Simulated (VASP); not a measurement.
# What goes wrong when NbN is relaxed with a bad input

Some relaxations of NbN get a fault in the input on purpose. Which of them show, and how? The starting structure is a measured crystal structure from the Crystallography Open Database.

Calculated with VASP 6.6.1; Kohn-Sham DFT with plane waves and PAW; PBEsol.

## (1) Set-up

Symmetry: Fm-3m, No. 225, cubic system. Conventional cell: a = 4.389 Å, b = 4.389 Å, c = 4.389 Å, α = 90.00°, β = 90.00°, γ = 90.00°. Nearest to Nb lie 6 N at 2.19 Å. N has 6 Nb at 2.19 Å nearest. Farther neighbours and most contacts between anions are not listed.

Coordinates:

```
Nb N
1.0
     0.00000    2.19450    2.19450
     2.19450    0.00000    2.19450
     2.19450    2.19450    0.00000
Nb N
1 1
Direct
  0.50000 0.50000 0.50000
  0.00000 0.00000 0.00000
```

## (2) Reference relaxation

Contents of INCAR:

```
SYSTEM = NbN
PREC = Accurate
ENCUT = 520
EDIFF = 1E-06
NELM = 100
ISMEAR = 1
SIGMA = 0.1
LREAL = .FALSE.
ALGO = Normal
GGA = PS
NBANDS = 15
LORBIT = 11
LWAVE = .FALSE.
LCHARG = .FALSE.
KPAR = 2
IBRION = 2
NSW = 50
ISIF = 3
EDIFFG = -0.01
```

Contents of POSCAR:

```
NbN
1.0
    0.0000000000      2.1945000000      2.1945000000
    2.1945000000      0.0000000000      2.1945000000
    2.1945000000      2.1945000000      0.0000000000
Nb N
1 1
Direct
    0.5000000000      0.5000000000      0.5000000000
    0.0000000000      0.0000000000      0.0000000000
```

Contents of KPOINTS:

```
Automatic mesh
0
Gamma
10 10 10
0 0 0
```

The projector-augmented-wave data sets are Nb_sv and N (PBE family, release 64).

Launch:

```
> mpirun -np 2 vasp_std
```

The log of the run:

```text
[banner, memory and clock lines left out]
running    2 mpi-ranks, on    1 nodes
 distrk:  each k-point on    1 cores,    2 groups
 distr:  one band on    1 cores,    1 groups

 POSCAR found type information on POSCAR NbN
 POSCAR found :  2 types and       2 ions
|                                                                             |
|               ----> ADVICE to this user running VASP <----                  |
|                                                                             |
|     You enforced a specific xc type in the INCAR file but a different       |
|     [... a line on the potential file left out ...]
|     I HOPE YOU KNOW WHAT YOU ARE DOING!                                     |
|                                                                             |

 LDA part: xc-table for (Slater+PW92), standard interpolation
 POSCAR, INCAR and KPOINTS ok, starting setup
 FFT: planning ... GRIDC
 FFT: planning ... GRID_SOFT
 FFT: planning ... GRID
 WAVECAR not read
 entering main loop
       N       E                     dE             d eps       ncg     rms          rms(c)
DAV:   1     0.155440581002E+03    0.15544E+03   -0.10300E+04  1418   0.128E+03
DAV:   2    -0.152485151127E+02   -0.17069E+03   -0.16397E+03  1676   0.432E+02
DAV:   3    -0.250163013368E+02   -0.97678E+01   -0.96316E+01  2527   0.848E+01
DAV:   4    -0.251642361782E+02   -0.14793E+00   -0.14767E+00  1670   0.890E+00
DAV:   5    -0.251683963808E+02   -0.41602E-02   -0.41595E-02  2089   0.137E+00    0.127E+01
DAV:   6    -0.220795237300E+02    0.30889E+01   -0.90961E+00  2134   0.323E+01    0.466E+00
DAV:   7    -0.219296800388E+02    0.14984E+00   -0.59247E-01  1732   0.812E+00    0.276E+00
DAV:   8    -0.219083034905E+02    0.21377E-01   -0.17012E-01  2101   0.423E+00    0.879E-01
DAV:   9    -0.219041525336E+02    0.41510E-02   -0.25441E-02  1899   0.187E+00    0.432E-01
DAV:  10    -0.219039431719E+02    0.20936E-03   -0.21743E-03  1713   0.604E-01    0.740E-02
DAV:  11    -0.219038995961E+02    0.43576E-04   -0.20572E-04  1866   0.130E-01    0.361E-02
DAV:  12    -0.219038986971E+02    0.89900E-06   -0.13043E-05  1841   0.393E-02    0.977E-03
DAV:  13    -0.219038986512E+02    0.45857E-07   -0.40190E-07  1267   0.657E-03
   1 F= -.21903899E+02 E0= -.21903085E+02  d E =-.219039E+02
 curvature:   0.00 expect dE= 0.000E+00 dE for cont linesearch  0.000E+00
 trial: gam= 0.00000 g(F)=  0.607E-64 g(S)=  0.814E-02 ort = 0.000E+00 (trialstep = 0.100E+01)
 search vector abs. value=  0.814E-02
 bond charge predicted
       N       E                     dE             d eps       ncg     rms          rms(c)
DAV:   1    -0.219739147577E+02   -0.70016E-01   -0.24456E+00  1984   0.210E+01    0.232E+00
DAV:   2    -0.219101858017E+02    0.63729E-01   -0.18701E-01  1814   0.571E+00    0.852E-01
DAV:   3    -0.218965107483E+02    0.13675E-01   -0.62025E-02  2262   0.221E+00    0.285E-01
DAV:   4    -0.218973680452E+02   -0.85730E-03   -0.31090E-03  2413   0.580E-01    0.261E-01
DAV:   5    -0.218982527378E+02   -0.88469E-03   -0.79318E-04  2195   0.186E-01    0.137E-01
DAV:   6    -0.218988838196E+02   -0.63108E-03   -0.14920E-03  2553   0.296E-01    0.231E-02
DAV:   7    -0.218988747593E+02    0.90603E-05   -0.33962E-05  1900   0.522E-02    0.868E-03
DAV:   8    -0.218988749991E+02   -0.23984E-06   -0.13460E-05  2248   0.252E-02    0.841E-03
DAV:   9    -0.218988744310E+02    0.56812E-06   -0.47406E-07  1176   0.866E-03
   2 F= -.21898874E+02 E0= -.21898058E+02  d E =0.502422E-02
 trial-energy change:    0.005024  1 .order    0.005047   -0.008145    0.018239
 step:   0.3098(harm=  0.3087)  dis= 0.00000  next Energy=   -21.905161 (dE=-0.126E-02)
 bond charge predicted
       N       E                     dE             d eps       ncg     rms          rms(c)
DAV:   1    -0.219412639458E+02   -0.42389E-01   -0.11686E+00  1963   0.145E+01    0.156E+00
DAV:   2    -0.219102598857E+02    0.31004E-01   -0.91727E-02  1790   0.398E+00    0.593E-01
DAV:   3    -0.219039973884E+02    0.62625E-02   -0.31701E-02  2211   0.154E+00    0.181E-01
DAV:   4    -0.219044249658E+02   -0.42758E-03   -0.15913E-03  2383   0.419E-01    0.173E-01
DAV:   5    -0.219048156731E+02   -0.39071E-03   -0.34303E-04  2149   0.126E-01    0.103E-01
DAV:   6    -0.219051459489E+02   -0.33028E-03   -0.70871E-04  2427   0.210E-01    0.125E-02
DAV:   7    -0.219051464196E+02   -0.47070E-06   -0.31646E-05  1751   0.420E-02    0.735E-03
DAV:   8    -0.219051453388E+02    0.10808E-05   -0.36555E-06  2079   0.174E-02    0.539E-03
DAV:   9    -0.219051460174E+02   -0.67863E-06   -0.22475E-07  1132   0.574E-03
   3 F= -.21905146E+02 E0= -.21904332E+02  d E =-.124737E-02
 curvature:  -0.15 expect dE=-0.195E-07 dE for cont linesearch -0.195E-07
 trial: gam=-0.00392 g(F)=  0.726E-60 g(S)=  0.126E-06 ort = 0.321E-04 (trialstep = 0.862E+00)
 search vector abs. value=  0.102E-09
 reached required accuracy - stopping structural energy minimisation
```

It took 19 s on 2 MPI ranks of AMD EPYC 7R43, shared host; peak memory 0.23 GiB; 38 s of CPU time.

Lines that name or quote the potential files are left out of all logs, and their timing lines are given in words.

From OUTCAR (step 2):

```text
ion  position               nearest neighbor table
   1  0.500  0.500  0.500-   2 2.19   2 2.19   2 2.19   2 2.19   2 2.19   2 2.19
   2  0.000  0.000  0.000-   1 2.19   1 2.19   1 2.19   1 2.19   1 2.19   1 2.19

  LATTYP: Found a face centered cubic cell.
 ALAT       =     4.3890000000

 Subroutine GETGRP returns: Found 48 space group operations
 (whereof 48 operations were pure point group operations)

The static configuration has the point symmetry O_h .

 Found     47 irreducible k-points:

   k-points           NKPTS =     47   k-points in BZ     NKDIM =     47   number of bands    NBANDS=     15

   dimension x,y,z NGX =    24 NGY =   24 NGZ =   24
   dimension x,y,z NGXF=    48 NGYF=   48 NGZF=   48

   ENCUT  =  520.0 eV  38.22 Ry    6.18 a.u.   5.77  5.77  5.77*2*pi/ulx,y,z

   NELECT =      18.0000    total number of electrons

 k-points in reciprocal lattice and weights: Automatic mesh
   0.00000000  0.00000000  0.00000000       0.001
   0.10000000  0.00000000  0.00000000       0.008
   0.20000000  0.00000000  0.00000000       0.008
   0.30000000  0.00000000  0.00000000       0.008
   0.40000000  0.00000000  0.00000000       0.008
   0.50000000  0.00000000  0.00000000       0.004
   0.10000000  0.10000000  0.00000000       0.006
   0.20000000  0.10000000  0.00000000       0.024
   0.30000000  0.10000000  0.00000000       0.024
[...]
-0.30000000  0.40000000  0.20000000       0.024
  -0.30000000  0.50000000  0.20000000       0.012

 average (electrostatic) potential at core
       1 -75.7095       2 -56.2439

 E-fermi :  14.0529

 k-point     1 :       0.0000    0.0000    0.0000
  band No.  band energies     occupation
    ...
      9      11.9802      2.00000
     10      11.9802      2.00000
     11      11.9802      2.00000
     12      13.8657      2.02362
     13      13.8657      2.02362
     14      17.3358      0.00000
     15      23.3677      0.00000

 k-point     2 :       0.1000    0.0000    0.0000
  band No.  band energies     occupation
    ...
      7       9.8714      2.00000
      8       9.8714      2.00000
      9      12.3180      2.00000
     10      12.3180      2.00000
     11      12.4925      2.00000
     12      14.8271     -0.00000
     13      14.8271     -0.00000
     14      17.9064      0.00000
     15      24.0260      0.00000

 k-point     3 :       0.2000    0.0000    0.0000
  band No.  band energies     occupation
    ...
      7       8.6655      2.00000
      8       8.6655      2.00000
      9      13.0549      2.00000
     10      13.0549      2.00000
     11      13.1312      2.00000
     12      16.6921      0.00000
     13      16.6921      0.00000
     14      19.1237      0.00000
     15      25.5162      0.00000

  Total       -0.0013202     -0.0013202     -0.0013202      0.0000000      0.0000000      0.0000000
  in kB       -0.1008284     -0.1008284     -0.1008284      0.0000000      0.0000000      0.0000000
  external PRESSURE =      -0.1008284 kB  Pullay stress =       0.0000000 kB

  energy-cutoff  :      520.00
  volume of cell :       20.98
      direct lattice vectors                 reciprocal lattice vectors
     0.000000000  2.188997936  2.188997936    -0.228415017  0.228415017  0.228415017
     2.188997936  0.000000000  2.188997936     0.228415017 -0.228415017  0.228415017
     2.188997936  2.188997936  0.000000000     0.228415017  0.228415017 -0.228415017

 POSITION                                       TOTAL-FORCE (eV/Angst)
 -----------------------------------------------------------------------------------
      2.18900      2.18900      2.18900         0.000000     -0.000000      0.000000
      0.00000      0.00000      0.00000        -0.000000      0.000000     -0.000000
 -----------------------------------------------------------------------------------
    total drift:                                0.000000     -0.000000      0.000000

  FREE ENERGIE OF THE ION-ELECTRON SYSTEM (eV)
  ---------------------------------------------------
  free  energy   TOTEN  =       -21.9051460174 eV

  energy  without entropy=      -21.9027042283  energy(sigma->0) =      -21.90433209

 reached required accuracy - stopping structural energy minimisation

 total charge
# of ion       s       p       d       tot
------------------------------------------
    1        2.154   6.060   2.455  10.669
    2        1.233   2.509   0.000   3.742
--------------------------------------------------
tot          3.387   8.568   2.455  14.411

[... 3 further parts left out ...]
```

CONTCAR:

```
NbN
   1.00000000000000
     0.0000000000000000    2.1889979360715555    2.1889979360715555
     2.1889979360715555    0.0000000000000000    2.1889979360715555
     2.1889979360715555    2.1889979360715555    0.0000000000000000
  Nb              N
     1     1
Direct
     0.5000000000000000    0.5000000000000000    0.5000000000000000
     0.0000000000000000    0.0000000000000000    0.0000000000000000
```

The PAW data sets were made with PBE, which is usual practice but a small mismatch for other functionals. The run keeps the 48 symmetry operations of its start, so it cannot find a distortion of lower symmetry.

The reference relaxation ends at 10.489 Å³ an atom. Pressures at 0.985 and 1.015 times this volume, from two more relaxations that aren't shown, give a bulk modulus of 334.7 GPa.

## (3) Relaxation with a k mesh far too coarse

A slip made on purpose: a k mesh far too coarse. Against step 2 the input has a 2×2×2 mesh (also changed: NELM, NCORE and KPAR).

INCAR, as its differences from that of step 2:

```diff
@@ -4,3 +4,3 @@
 EDIFF = 1E-06
-NELM = 100
+NELM = 60
 ISMEAR = 1
@@ -14,3 +14,3 @@
 LCHARG = .FALSE.
-KPAR = 2
+NCORE = 2
 IBRION = 2
```

POSCAR is that of step 2.

Contents of KPOINTS:

```
Automatic mesh
0
Gamma
2 2 2
0 0 0
```

Launch:

```
> mpirun -np 2 vasp_std
```

The log of the run:

```text
[banner, memory and clock lines left out]
running    2 mpi-ranks, on    1 nodes
[...]
[... a notice as in an earlier step ...]

 LDA part: xc-table for (Slater+PW92), standard interpolation
 POSCAR, INCAR and KPOINTS ok, starting setup
[...]
entering main loop
       N       E                     dE             d eps       ncg     rms          rms(c)
DAV:   1     0.153536770297E+03    0.15354E+03   -0.10480E+04    90   0.130E+03
DAV:   2    -0.157067282860E+02   -0.16924E+03   -0.16014E+03   118   0.421E+02
DAV:   3    -0.254493925971E+02   -0.97427E+01   -0.96280E+01   158   0.841E+01
DAV:   4    -0.255653081813E+02   -0.11592E+00   -0.11591E+00    97   0.799E+00
[...]
DAV:  11    -0.218983882997E+02    0.14880E-04   -0.22305E-04   120   0.181E-01    0.415E-02
DAV:  12    -0.218983852934E+02    0.30063E-05   -0.48048E-06   104   0.246E-02    0.750E-03
DAV:  13    -0.218983850953E+02    0.19805E-06   -0.97057E-07    59   0.922E-03
   1 F= -.21898385E+02 E0= -.21898868E+02  d E =-.218984E+02
[...]
DAV:   8    -0.218935869888E+02    0.96565E-06   -0.89415E-07    88   0.708E-03
   2 F= -.21893587E+02 E0= -.21894070E+02  d E =0.479811E-02
 trial-energy change:    0.004798  1 .order    0.004906   -0.007185    0.016997
 step:   0.3028(harm=  0.2971)  dis= 0.00000  next Energy=   -21.899476 (dE=-0.109E-02)
[...]
N       E                     dE             d eps       ncg     rms          rms(c)
DAV:   1    -0.219305274420E+02   -0.36939E-01   -0.10228E+00   111   0.134E+01    0.146E+00
DAV:   2    -0.219041440920E+02    0.26383E-01   -0.68370E-02   133   0.336E+00    0.529E-01
DAV:   3    -0.218985898547E+02    0.55542E-02   -0.31186E-02   143   0.177E+00    0.261E-01
DAV:   4    -0.218990367917E+02   -0.44694E-03   -0.65215E-04   119   0.297E-01    0.127E-01
DAV:   5    -0.218994863355E+02   -0.44954E-03   -0.92205E-04   150   0.194E-01    0.330E-02
DAV:   6    -0.218994909020E+02   -0.45665E-05   -0.16163E-05    90   0.305E-02    0.238E-02
DAV:   7    -0.218994884014E+02    0.25006E-05   -0.62885E-06   111   0.329E-02    0.263E-03
DAV:   8    -0.218994888812E+02   -0.47978E-06   -0.23740E-07    52   0.604E-03
   3 F= -.21899489E+02 E0= -.21899972E+02  d E =-.110379E-02
[...]
reached required accuracy - stopping structural energy minimisation
```

The job ended after 3 s (2 MPI ranks; peak memory 0.18 GiB; 4.7 s of CPU time).

OUTCAR, selected parts (step 3):

```text
  Total       -0.0004018     -0.0004018     -0.0004018     -0.0000000      0.0000000      0.0000000
  in kB       -0.0306685     -0.0306685     -0.0306685     -0.0000000      0.0000000      0.0000000
  external PRESSURE =      -0.0306685 kB  Pullay stress =       0.0000000 kB

 POSITION                                       TOTAL-FORCE (eV/Angst)
 -----------------------------------------------------------------------------------
      2.18945      2.18945      2.18945         0.000000     -0.000000      0.000000
      0.00000      0.00000      0.00000        -0.000000      0.000000     -0.000000
 -----------------------------------------------------------------------------------
    total drift:                                0.000000     -0.000000      0.000000

  FREE ENERGIE OF THE ION-ELECTRON SYSTEM (eV)
  ---------------------------------------------------
  free  energy   TOTEN  =       -21.8994888812 eV

  energy  without entropy=      -21.9009383575  energy(sigma->0) =      -21.89997204

[... 1 part as in an earlier step ...]

[... 3 further parts left out ...]
[key lines of the parts left out:]
E-fermi :  13.8848
```

With a k mesh far too coarse the cell ends at 10.496 Å³ an atom, +0.06 % from the reference; the bulk modulus is 350.5 GPa against 334.7 GPa.

## (4) Relaxation with a cutoff far too low

A slip made on purpose: a cutoff far too low. Against step 2 the input has PREC = Normal and ENCUT = 220 (also changed: NELM).

INCAR, as its differences from that of step 3:

```diff
@@ -1,4 +1,4 @@
 SYSTEM = NbN
-PREC = Accurate
-ENCUT = 520
+PREC = Normal
+ENCUT = 220
 EDIFF = 1E-06
@@ -14,3 +14,3 @@
 LCHARG = .FALSE.
-NCORE = 2
+KPAR = 2
 IBRION = 2
```

POSCAR is that of step 3.

Contents of KPOINTS:

```
Automatic mesh
0
Gamma
10 10 10
0 0 0
```

Launch:

```
> mpirun -np 2 vasp_std
```

The log of the run:

```text
[banner, memory and clock lines left out]
running    2 mpi-ranks, on    1 nodes
[...]
[... a notice as in an earlier step ...]

 LDA part: xc-table for (Slater+PW92), standard interpolation
 POSCAR, INCAR and KPOINTS ok, starting setup
[...]
entering main loop
       N       E                     dE             d eps       ncg     rms          rms(c)
DAV:   1     0.626688444210E+02    0.62669E+02   -0.63979E+03  1540   0.680E+02
DAV:   2    -0.200787397725E+02   -0.82748E+02   -0.80210E+02  1900   0.249E+02
DAV:   3    -0.241172485990E+02   -0.40385E+01   -0.40260E+01  2161   0.424E+01
DAV:   4    -0.241757110096E+02   -0.58462E-01   -0.58394E-01  1821   0.452E+00
[...]
DAV:  11    -0.218125735432E+02    0.10066E-04   -0.33066E-05  1750   0.655E-02    0.253E-02
DAV:  12    -0.218125767507E+02   -0.32075E-05   -0.63600E-06  1948   0.264E-02    0.431E-03
DAV:  13    -0.218125761451E+02    0.60563E-06   -0.57494E-07  1027   0.823E-03
   1 F= -.21812576E+02 E0= -.21811553E+02  d E =-.218126E+02
[... from here on, the cycles between the ionic steps are left out ...]
   2 F= 0.30942624E+02 E0= 0.30942823E+02  d E =0.527552E+02
   3 F= -.22626279E+02 E0= -.22625436E+02  d E =-.813703E+00
   4 F= -.22738376E+02 E0= -.22737570E+02  d E =-.925800E+00
   5 F= -.22777252E+02 E0= -.22776466E+02  d E =-.964676E+00
[...]
reached required accuracy - stopping structural energy minimisation
```

Wall time 8.4 s (2 MPI ranks); peak memory 0.15 GiB; 16 s of CPU time.

Parts of OUTCAR (step 4):

```text
  Total        0.0129365      0.0129365      0.0129365     -0.0000000     -0.0000000      0.0000000
  in kB        1.1422846      1.1422846      1.1422846     -0.0000000     -0.0000000      0.0000000
  external PRESSURE =       1.1422846 kB  Pullay stress =       0.0000000 kB

 POSITION                                       TOTAL-FORCE (eV/Angst)
 -----------------------------------------------------------------------------------
      2.08565      2.08565      2.08565         0.000000      0.000000     -0.000000
      0.00000      0.00000      0.00000        -0.000000      0.000000      0.000000
 -----------------------------------------------------------------------------------
    total drift:                                0.000000      0.000000      0.000000

  FREE ENERGIE OF THE ION-ELECTRON SYSTEM (eV)
  ---------------------------------------------------
  free  energy   TOTEN  =       -22.7772519533 eV

  energy  without entropy=      -22.7748944926  energy(sigma->0) =      -22.77646613

[... 2 parts as in an earlier step ...]

[... 2 further parts left out ...]
[key lines of the parts left out:]
E-fermi :  16.6764
```

With a cutoff far too low the cell ends at 9.072 Å³ an atom, -13.51 % from the reference.

(Part 1 of 2 ends here.)

[Lines on the potential files, build, host, timing and source positions are cut from VASP's logs without a mark.]

[Logs are printed without paths, hosts, clocks, repeated set-up lines and the standing remarks that a program may print on its own settings, such as how far it seeks lower states.]

[Hosts, paths, dates, database ids (printed as entryN), source tags and the programs' standing remarks are cut or masked in the printed files.]
